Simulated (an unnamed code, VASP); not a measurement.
# MnZn: VASP beside the unnamed code

The input POSCAR:

```
MnZn
1.0
    2.9091939300      0.0000000000      0.0000000000
    0.0000000000      2.9091939300      0.0000000000
    0.0000000000      0.0000000000      2.9991690000
Mn Zn
1 1
Direct
    0.0000000000      0.0000000000      0.0000000000
    0.5000000000      0.5000000000      0.5000000000
```

The input INCAR.step1:

```
SYSTEM = MnZn
ALGO = Normal
EDIFF = 1E-4
ENCUT = 520
GGA = PE
ISMEAR = -1
ISPIN = 2
LASPH = .True.
LCHARG = .False.
LMAXMIX = 4
LREAL = .False.
LWAVE = .True.
MAGMOM = 4 0
NBANDS = 24
NELM = 150
PREC = Accurate
SIGMA = 0.03
```

Contents of INCAR.step2:

```
SYSTEM = MnZn
ALGO = Normal
EDIFF = 1E-8
ENCUT = 520
ISIF = 2
ISMEAR = -1
ISPIN = 2
ISTART = 1
LASPH = .True.
LCHARG = .False.
LEFG = .True.
LMAXMIX = 4
LMIXTAU = .True.
LORBIT = 11
LREAL = .False.
LWAVE = .False.
MAGMOM = 4 0
METAGGA = R2SCAN
NBANDS = 24
NELM = 150
PREC = Accurate
SIGMA = 0.03
```

KPOINTS

```
k-points
0
Gamma
  12 12 12
  0 0 0
```

Input for the unnamed code:

```yaml
crystal:
  lattice:
    - [2.90919393, 0.0, 0.0]
    - [0.0, 2.90919393, 0.0]
    - [0.0, 0.0, 2.999169]
  atoms:
    - { symbol: Mn, position: [0.0, 0.0, 0.0], spin: 4.0 }
    - { symbol: Zn, position: [0.5, 0.5, 0.5] }
magnetization:
  spin_polarized: true
kpoints:
  mp_grid: { grid: [12, 12, 12] }
scf:
  occupations: { method: fermi_dirac, width: 0.03 }
hamiltonian:
  xc: r2scan
  pseudopotentials: { kind: paw }
output:
  forces: true
  stress: true
  eigenvalues: true
  efg: { contact_densities: true }
```

Change from the starting cell: x and y stretched by -3 %, z held.

Alike in both runs: task electric field gradients; functional r2SCAN; k mesh 12 × 12 × 12; occupations fermi-dirac, width 0.03 eV; collinear spin.

```csv
,VASP,unnamed code
version,VASP 6.6.1,unnamed code
potentials or method,"VASP PAW PBE potentials, release 64 (Mn_pv, Zn)","PAW with the unnamed code's default frozen-core files, scalar-relativistic"
plane-wave cutoff (eV),520,500
valence electrons in the cell,25,27
```

VASP gave:

* pressure (GPa): 14.5
* traceless stress, the component that is largest in VASP (GPa): -0.47
* net moment per atom (μB): 1.74
* size of the moment on the site where the two differ most (μB): 3.57
* size of Vzz on the site where it differs most (V/Å²): 7.1

**Question.** What did the unnamed code give for the same quantities?

**Answer.** Pressure (GPa): 13.4; traceless stress, the component that is largest in VASP (GPa): -0.48; net moment per atom (μB): 1.73; size of the moment on the site where the two differ most (μB): 3.49; size of Vzz on the site where it differs most (V/Å²): 7.8.

VASP's potentials were made for PBE, not for r2SCAN. Site moments also hang on the region over which each program counts them. The functional is the same, so the differences come from potentials, cutoffs and numerics. VASP's potentials hold 25 valence electrons a cell and the unnamed code's 27, so a difference there can come from the potentials and not from the codes. The unnamed code's warnings: stability check not made.

Cost of the runs:

|  | VASP | unnamed code |
| --- | --- | --- |
| wall time | not given | 20 s |
| run on | 1 core | 1 thread |
| processor | Intel Xeon 6975P-C (Granite Rapids) | not recorded |
| launch command | `mpirun -np 1 vasp_std > vasp.out` | `dft run input.yaml --threads 1 --pin off --max-ram 3072MiB --backend cpu --events-out ev --progress --plain --runs-dir out` |

Each time is that of a single run on a shared host, so it is rough. A time includes anything else that the run computed. The unnamed code was a development build.
